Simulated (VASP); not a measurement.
Input of a VASP 6.6.1 run:

INCAR

```
ALGO = Normal ; EDIFF = 1E-7
ENCUT = 520 ; GGA = PE
ISIF = 2 ; ISMEAR = -1
LASPH = True ; LCHARG = True
LELF = True ; LREAL = False
LVHAR = True ; LWAVE = False
NBANDS = 43 ; NELM = 100
PREC = Accurate ; SIGMA = 0.05
```

Contents of KPOINTS:

```
k-points
0
Gamma
  7 7 5
```

File POSCAR:

```
BaCuSO
1.0
    1.9866810000     -6.3595160000      0.0000000000
    1.9866810000      6.3595160000      0.0000000000
    0.0000000000      0.0000000000      6.1436350000
Ba Cu S O
2 2 2 2
Direct
    0.1036940000      0.8963060000      0.2500000000
    0.8963060000      0.1036940000      0.7500000000
    0.6029950000      0.3970050000      0.7500000000
    0.3970050000      0.6029950000      0.2500000000
    0.1837020000      0.8162980000      0.7500000000
    0.8162980000      0.1837020000      0.2500000000
    0.5000000000      0.5000000000      0.0000000000
    0.5000000000      0.5000000000      0.5000000000
```

Potentials or basis: VASP PAW PBE potentials, release 64 (Ba_sv, Cu, S, O).

Run with:

```console
$ cat potpaw_PBE.64/Ba_sv/POTCAR potpaw_PBE.64/Cu/POTCAR potpaw_PBE.64/S/POTCAR potpaw_PBE.64/O/POTCAR > POTCAR
$ mpirun -np 1 vasp_std > vasp.out
```

**Question.** Predict the largest force.

**Answer.** 0.116 eV/Å.

**Question.** Estimate the band gap on the k mesh.

**Answer.** None (metal or under the smearing width).

**Question.** What does it give for the pressure?

**Answer.** 0.5 GPa.

Forces on the atoms (eV/Å):
```
Ba   0.000 -0.046  0.000
Ba   0.000  0.046  0.000
Cu   0.000  0.000  0.000
Cu   0.000  0.000  0.000
S    0.000 -0.116  0.000
S    0.000  0.116  0.000
O    0.000  0.000  0.000
O    0.000  0.000  0.000
```

Caveat: the run has no spin polarisation; semilocal functionals often make such compounds metallic where correlation or magnetic order opens a gap, which also shifts bond lengths. The run has no spin-orbit coupling, so splittings on Ba are missing.

Cost: the PBE single point behind this (8 atoms in its input) took 12 min of wall time on one MPI rank of Intel Xeon Platinum 8259CL (Skylake/Cascade Lake). The host was shared, so the time is rough.
